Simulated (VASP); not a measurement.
# Li3Pr (Fm-3m) in VASP: further runs

The runs below take Li3Pr through single point, relaxation of the atoms, with PBE, AM05+D4.

All numbers are computed with VASP 6.6.1; they aren't measurements. Logs are shortened: lines on timing, memory, paths and dates and some standing lists are left out, and cuts for length are marked.

**1. The crystal as given**

It takes space group Fm-3m (No. 225, cubic). The conventional cell has a = 7.357 Å, b = 7.357 Å, c = 7.357 Å, α = 90.00°, β = 90.00°, γ = 90.00°. Around Pr (site symmetry m-3m) lie 8 Li at 3.19 Å. Around Li (site symmetry m-3m) lie 8 Li at 3.19 Å. Li (site symmetry -43m) is surrounded by 4 Pr at 3.19 Å and 4 Li at 3.19 Å.

The cell comes from a database or a generator and needn't be the stable form of this composition.

**2. Single point, PBE, collinear spin, ferromagnetic start**

File INCAR:

```
SYSTEM = Li3Pr
PREC     = Accurate       ! precision mode
ENCUT    = 520            ! plane-wave cutoff, eV
EDIFF    = 1E-6           ! SCF threshold, eV
ISMEAR   = 0              ! smearing method
SIGMA    = 0.1            ! smearing width, eV
LREAL    = .FALSE.        ! projectors in reciprocal space
LASPH    = .TRUE.         ! aspherical terms in the spheres
NELM     = 120            ! most SCF steps
ALGO     = Normal         ! electronic algorithm
ISIF     = 2              ! what is computed and relaxed
LWAVE    = .FALSE.        ! write WAVECAR
LCHARG   = .FALSE.        ! write CHGCAR
ISPIN    = 2              ! spin polarisation
MAGMOM   = 2 0 0 0        ! initial moments
LORBIT   = 11             ! projections on sites
LMAXMIX  = 6              ! l up to which the mixer works
GGA      = PE             ! functional
NBANDS   = 23             ! bands
```

File KPOINTS:

```
Automatic mesh
0
G
  6 6 6
  0 0 0
```

File POSCAR:

```
Li3Pr
1.0
    0.0000000000      3.6786180000      3.6786180000
    3.6786180000      0.0000000000      3.6786180000
    3.6786180000      3.6786180000      0.0000000000
Pr Li
1 3
Direct
    0.0000000000      0.0000000000      0.0000000000
    0.5000000000      0.5000000000      0.5000000000
    0.7500000000      0.7500000000      0.7500000000
    0.2500000000      0.2500000000      0.2500000000
```

Potentials or basis: VASP PAW PBE potentials, release 64 (Pr, Li_sv).

The run is started by

```
$ cat potpaw_PBE.64/Pr/POTCAR potpaw_PBE.64/Li_sv/POTCAR > POTCAR
$ mpirun -np 1 vasp_std > vasp.out
```

OUTCAR:

```text
SYSTEM = Li3Pr
   PREC = Accurate
   ENCUT = 520
   EDIFF = 1E-6
   ISMEAR = 0
   LREAL = .FALSE.
   LASPH = .TRUE.
   NELM = 120
   ISIF = 2
   ISPIN = 2
   LORBIT = 11
   GGA = PE

 ion  position               nearest neighbor table
   1  0.000  0.000  0.000-
   2  0.500  0.500  0.500-
   3  0.750  0.750  0.750-
   4  0.250  0.250  0.250-

  LATTYP: Found a face centered cubic cell.
 ALAT       =     7.3572360000

  Lattice vectors:

 A1 = (   0.0000000000,   3.6786180000,   3.6786180000)
 A2 = (   3.6786180000,   0.0000000000,   3.6786180000)
 A3 = (   3.6786180000,   3.6786180000,   0.0000000000)

Analysis of symmetry for initial positions (statically):
=====================================================================
 Subroutine PRICEL returns:
 Original cell was already a primitive cell.

 Routine SETGRP: Setting up the symmetry group for a
 face centered cubic supercell.

 Subroutine GETGRP returns: Found 48 space group operations
 (whereof 48 operations were pure point group operations)
 out of a pool of 48 trial point group operations.

The static configuration has the point symmetry O_h .

Analysis of symmetry for dynamics (positions and initial velocities):
=====================================================================
 Subroutine PRICEL returns:
 Original cell was already a primitive cell.

 Routine SETGRP: Setting up the symmetry group for a
 face centered cubic supercell.

 Subroutine GETGRP returns: Found 48 space group operations
 (whereof 48 operations were pure point group operations)
 out of a pool of 48 trial point group operations.

The dynamic configuration has the point symmetry O_h .

Analysis of structural, dynamic, and magnetic symmetry:
=====================================================================
 Subroutine PRICEL returns:
 Original cell was already a primitive cell.

 Routine SETGRP: Setting up the symmetry group for a
 face centered cubic supercell.

 Subroutine GETGRP returns: Found 48 space group operations
 (whereof 48 operations were pure point group operations)
 out of a pool of 48 trial point group operations.

The overall configuration has the point symmetry O_h .

 Subroutine INISYM returns: Found 48 space group operations
 (whereof 48 operations are pure point group operations),
 and found     1 'primitive' translations

----------------------------------------------------------------------------------------

                                     Primitive cell

  volume of cell :      99.5598

  direct lattice vectors                    reciprocal lattice vectors
     0.000000000  3.678618000  3.678618000    -0.135920609  0.135920609  0.135920609
     3.678618000  0.000000000  3.678618000     0.135920609 -0.135920609  0.135920609
     3.678618000  3.678618000  0.000000000     0.135920609  0.135920609 -0.135920609

  length of vectors
     5.202351466  5.202351466  5.202351466     0.235421401  0.235421401  0.235421401

  position of ions in fractional coordinates (direct lattice)
     0.000000000  0.000000000  0.000000000
     0.500000000  0.500000000  0.500000000
     0.750000000  0.750000000  0.750000000
     0.250000000  0.250000000  0.250000000

  ion indices of the primitive-cell ions
   primitive index   ion index
                 1           1
                 2           2
                 3           3
                 4           4

----------------------------------------------------------------------------------------

 KPOINTS: Automatic mesh

Automatic generation of k-mesh.
 Grid dimensions read from file:
 generate k-points for:    6    6    6

 Generating k-lattice:

  Cartesian coordinates                     Fractional coordinates (reciprocal lattice)
    -0.022653435  0.022653435  0.022653435     0.166666667  0.000000000  0.000000000
     0.022653435 -0.022653435  0.022653435     0.000000000  0.166666667  0.000000000
     0.022653435  0.022653435 -0.022653435     0.000000000  0.000000000  0.166666667

  Length of vectors
     0.039236900  0.039236900  0.039236900

  Shift w.r.t. Gamma in fractional coordinates (k-lattice)
     0.000000000  0.000000000  0.000000000

 Subroutine IBZKPT returns following result:
 ===========================================

 Found     16 irreducible k-points:

 Following reciprocal coordinates:
            Coordinates               Weight
  0.000000  0.000000  0.000000      1.000000
  0.166667  0.000000  0.000000      8.000000
  0.333333  0.000000  0.000000      8.000000
  0.500000  0.000000  0.000000      4.000000
  0.166667  0.166667  0.000000      6.000000
  0.333333  0.166667  0.000000     24.000000
[... 8 lines left out ...]
 -0.333333  0.333333  0.166667     24.000000
 -0.333333  0.500000  0.166667     12.000000
   k-points           NKPTS =     16   k-points in BZ     NKDIM =     16   number of bands    NBANDS=     23
   number of dos      NEDOS =    301   number of ions     NIONS =      4
   total plane-waves  NPLWV =  64000
   dimension x,y,z NGX =    40 NGY =   40 NGZ =   40
   dimension x,y,z NGXF=    80 NGYF=   80 NGZF=   80
   ions per type =               1   3
   NGX,Y,Z   is equivalent  to a cutoff of  12.78, 12.78, 12.78 a.u.
   NGXF,Y,Z  is equivalent  to a cutoff of  25.56, 25.56, 25.56 a.u.
 SYSTEM =  Li3Pr
   PREC   = accura    normal or accurate (medium, high low for compatibility)
   ISTART =      0    job   : 0-new  1-cont  2-samecut
   ICHARG =      2    charge: 1-file 2-atom 10-const
   ISPIN  =      2    spin polarized calculation?
   LNONCOLLINEAR =      F non collinear calculations
   LSORBIT =      F    spin-orbit coupling
   LASPH  =      T    aspherical Exc in radial PAW
   ENCUT  =  520.0 eV  38.22 Ry    6.18 a.u.   9.67  9.67  9.67*2*pi/ulx,y,z
   NELM   =    120;   NELMIN=  2; NELMDL= -5     # of ELM steps
   EDIFF  = 0.1E-05   stopping-criterion for ELM
   LREAL  =      F    real-space projection
[... 7 lines left out ...]
   TEBEG  =    0.0;   TEEND  =   0.0 temperature during run
   PSTRESS=    0.0 pullay stress
   NELECT =      22.0000    total number of electrons
   NUPDOWN=      -1.0000    fix difference up-down
   EMIN   =  10.00;   EMAX   =-10.00  energy-range for DOS
   EFERMI =   0.00;   METHOD = LEGACY
   ISMEAR =     0;   SIGMA  =   0.10  broadening in eV -4-tet -1-fermi 0-gaus
   EFERMI_NEDOS =   21; number of points for ismear=-14 and -15
   IALGO  =     38    algorithm
   IMIX   =      4    mixing-type and parameters
     AMIX     =   0.40;   BMIX     =  1.00
     AMIX_MAG =   1.60;   BMIX_MAG =  1.00
  volume/ion in A,a.u.               =      24.89       167.97
  Fermi-wavevector in a.u.,A,eV,Ry     =   0.989740  1.870337 13.328061  0.979585
  Thomas-Fermi vector in A             =   2.121360
   LORBIT       =     11    0 simple, 1 ext, 2 COOP (PROOUT), +10 PAW based schemes
   GGA     = PE    functional components
   LHFCALC =     F    Hartree Fock is set to
   AEXX    =    0.0000 exact exchange contribution
   IVDW    =     0    specifies the selected vdW correction
   LEPSILON=     F    determine dielectric tensor
   LRPA    =     F    only Hartree local field effects (RPA)
 spin polarized calculation
 Gauss-broadening in eV      SIGMA  =   0.10
  energy-cutoff  :      520.00
  volume of cell :       99.56
 maximum number of plane-waves:      2733
 NGX is ok and might be reduce to    40
   NGX = 19   NGY = 19   NGZ = 19

 number of electron      22.0000013 magnetization       3.9544306

 Free energy of the ion-electron system (eV)
  ---------------------------------------------------
  ext. energy  EPLUGINS =         0.00000000
  ---------------------------------------------------
  free energy    TOTEN  =       -10.46557944 eV

  energy without entropy =      -10.42821954  energy(sigma->0) =      -10.44689949

 E-fermi :   2.3395     XC(G=0):  -7.9685

 val. band max:        2.3293990689   @ k =   0.3333   0.1667   0.0000
 cond. band min:       2.3409016328   @ k =   0.1667   0.0000   0.0000
 fundamental gap:      0.0115025639
 Fermi energy:         2.3394811981

 spin component 1

 k-point     1 :       0.0000    0.0000    0.0000
  band No.  band energies     occupation
      1     -43.9791      1.00000
      2     -43.9769      1.00000
      3     -43.6276      1.00000
      4     -33.8124      1.00000
      5     -15.9032      1.00000
      6     -15.9032      1.00000
[... 15 lines left out ...]
     22       5.9084      0.00000
     23       5.9084      0.00000
[... 366 lines left out ...]
  band No.  band energies     occupation
      1     -43.9781      1.00000
      2     -43.9777      1.00000
      3     -43.6276      1.00000
      4     -33.8112      1.00000
      5     -15.9363      1.00000
      6     -15.9265      1.00000
[... 15 lines left out ...]
     22       4.3621      0.00000
     23       5.5775      0.00000
 Fermi energy:         2.3394811981

 spin component 2

 k-point     1 :       0.0000    0.0000    0.0000
  band No.  band energies     occupation
      1     -43.9125      1.00000
      2     -43.9105      1.00000
      3     -43.6143      1.00000
      4     -32.5790      1.00000
      5     -14.8874      1.00000
      6     -14.8874      1.00000
[... 15 lines left out ...]
     22       6.3276      0.00000
     23       6.3276      0.00000
[... 367 lines left out ...]
      1     -43.9115      1.00000
      2     -43.9112      1.00000
      3     -43.6143      1.00000
      4     -32.5776      1.00000
      5     -14.9225      1.00000
      6     -14.9121      1.00000
[... 15 lines left out ...]
     22       5.1646      0.00000
     23       6.2451      0.00000

------------------------ aborting loop because EDIFF is reached ----------------------------------------

  FORCE on cell =-STRESS in cart. coord.  units (eV):
  Direction    XX          YY          ZZ          XY          YZ          ZX
  --------------------------------------------------------------------------------------
  -------------------------------------------------------------------------------------
  Total        0.3764833      0.3764833      0.3764833      0.0000000      0.0000000     -0.0000000
  in kB        6.0585995      6.0585995      6.0585995      0.0000000      0.0000000     -0.0000000
  external PRESSURE =       6.0585995 kB  Pullay stress =       0.0000000 kB

 VOLUME and BASIS-vectors are now :
 -----------------------------------------------------------------------------
  energy-cutoff  :      520.00
  volume of cell :       99.56
      direct lattice vectors                 reciprocal lattice vectors
     0.000000000  3.678618000  3.678618000    -0.135920609  0.135920609  0.135920609
     3.678618000  0.000000000  3.678618000     0.135920609 -0.135920609  0.135920609
     3.678618000  3.678618000  0.000000000     0.135920609  0.135920609 -0.135920609

 POSITION                                       TOTAL-FORCE (eV/Angst)
 -----------------------------------------------------------------------------------
      0.00000      0.00000      0.00000         0.000000      0.000000      0.000000
      3.67862      3.67862      3.67862         0.000000      0.000000      0.000000
      5.51793      5.51793      5.51793        -0.000000      0.000000      0.000000
      1.83931      1.83931      1.83931         0.000000     -0.000000     -0.000000
 -----------------------------------------------------------------------------------
    total drift:                               -0.000000      0.000000      0.000000

  FREE ENERGIE OF THE ION-ELECTRON SYSTEM (eV)
  ---------------------------------------------------
  free  energy   TOTEN  =       -10.4655794370 eV

  energy  without entropy=      -10.4282195410  energy(sigma->0) =      -10.44689949

 total charge

# of ion       s       p       d       f       tot
--------------------------------------------------
    1        1.980   5.328   0.447   2.276  10.030
    2        2.034   0.041   0.000   0.000   2.074
    3        2.042   0.048   0.000   0.000   2.090
    4        2.042   0.048   0.000   0.000   2.090
--------------------------------------------------
tot          8.098   5.464   0.447   2.276  16.284

 magnetization (x)

# of ion       s       p       d       f       tot
--------------------------------------------------
    1       -0.015  -0.029   0.254   2.267   2.477
    2       -0.002   0.012   0.000   0.000   0.010
    3        0.011   0.019   0.000   0.000   0.029
    4        0.011   0.019   0.000   0.000   0.029
--------------------------------------------------
tot          0.004   0.020   0.254   2.267   2.545
```

Run time: 85 s. Hardware: 1 thread of Intel Xeon 6975P-C (Granite Rapids), shared host; peak memory 0.31 GiB.

What came out:

```yaml
Free_energy: -10.4656 eV
Band_gap_on_the_k_mesh: none (metal or under the smearing width)
Net_moment: 3.95 μB per cell
Site_moments: Pr +2.48; Li +0.01, +0.03 μB
Valence_electrons_inside_the_program's_atomic_spheres: Pr 10.03; Li 2.07, 2.09
```

Caveat: the cutoff is under 1.25 times the usual one of these potentials, so pressure, stress and relaxed cells hold a basis-set (Pulay) error; the magnetic or orbital state may not be the lowest; spin-orbit coupling is left out, which moves the levels of the heavy elements; without U or exact exchange the f levels are misplaced, which can close gaps and shift moments and volumes. The state reached can hang on the start; a lower one may exist.

**3. Relaxation of the atoms, AM05+D4, collinear spin, random start (volume scaled by 0.88)**

File run.py:

```python
from ase.calculators.vasp import Vasp
from ase.io import read

atoms = read('POSCAR')
atoms.set_initial_magnetic_moments([1.59, 0.0, 0.0, 0.0])
calc = Vasp(
    directory='calc',
    xc='am05',
    pp='PBE',
    setups='recommended',
    prec='Accurate',
    encut=520,
    ediff=1e-06,
    ismear=1,
    sigma=0.2,
    lreal=False,
    lasph=True,
    nelm=150,
    algo='Normal',
    isif=2,
    lwave=False,
    lcharg=False,
    ispin=2,
    lorbit=11,
    lmaxmix=6,
    ivdw=13,
    ibrion=3,
    nsw=60,
    ediffg=-0.01,
    potim=0.2,
    smass=0.4,
    kpts=[2, 2, 2],
    gamma=True,
)
atoms.calc = calc

print('energy (eV):', atoms.get_potential_energy())
print('free energy (eV):', atoms.get_potential_energy(force_consistent=True))
print('forces (eV/A):')
print(atoms.get_forces())
print('stress (eV/A^3, Voigt):', atoms.get_stress())
print('Fermi level (eV):', calc.get_fermi_level())
print('moment (muB):', atoms.get_magnetic_moment())
print('site moments (muB):', atoms.get_magnetic_moments())
print('cell (A, degrees):', atoms.cell.cellpar())
print('volume (A^3):', atoms.get_volume())
print('scaled positions:')
print(atoms.get_scaled_positions())
```

File POSCAR:

```
Li3Pr
1.0
    0.0000000000      3.5251606663      3.5251606663
    3.5251606663      0.0000000000      3.5251606663
    3.5251606663      3.5251606663      0.0000000000
Pr Li
1 3
Direct
    0.0000000000      0.0000000000      0.0000000000
    0.5000000000      0.5000000000      0.5000000000
    0.7500000000      0.7500000000      0.7500000000
    0.2500000000      0.2500000000      0.2500000000
```

Potentials or basis: VASP PAW PBE potentials, release 64 (Pr_3, Li_sv), 4f in core.

The run is started by

```
$ python run.py
```

Wall time 15 s (1 thread of Intel Xeon 6975P-C (Granite Rapids), shared host); peak memory 0.27 GiB.

These settings aren't checked as converged (typed here: k = 2 × 2 × 2; IBRION = 3; POTIM = 0.2; SMASS = 0.4): the numbers below hold their error.

Results:

```yaml
Free_energy: -9.9579 eV
Band_gap_on_the_k_mesh: none (metal or under the smearing width)
Net_moment: 1.27 μB per cell
Site_moments: Pr +0.36; Li +0.01, +0.03 μB
Valence_electrons_inside_the_program's_atomic_spheres: Pr 8.74; Li 2.10, 2.12
Dispersion_energy_per_atom: -0.041 eV
```

Caveat: the k mesh is coarse (spacing up to 0.77 Å⁻¹), so the values aren't converged; the cutoff is under 1.25 times the usual one of these potentials, so pressure, stress and relaxed cells hold a basis-set (Pulay) error; the magnetic or orbital state may not be the lowest; the relaxation stopped at its first step, so nothing moved; the PAW data sets were made with another functional, which shifts forces and pressure a little; spin-orbit coupling is left out, which moves the levels of the heavy elements; the 4f electrons are frozen in the core as for a trivalent ion, so they carry no moment and show no levels; pairwise dispersion overbinds metals, which lowers pressure and volume.
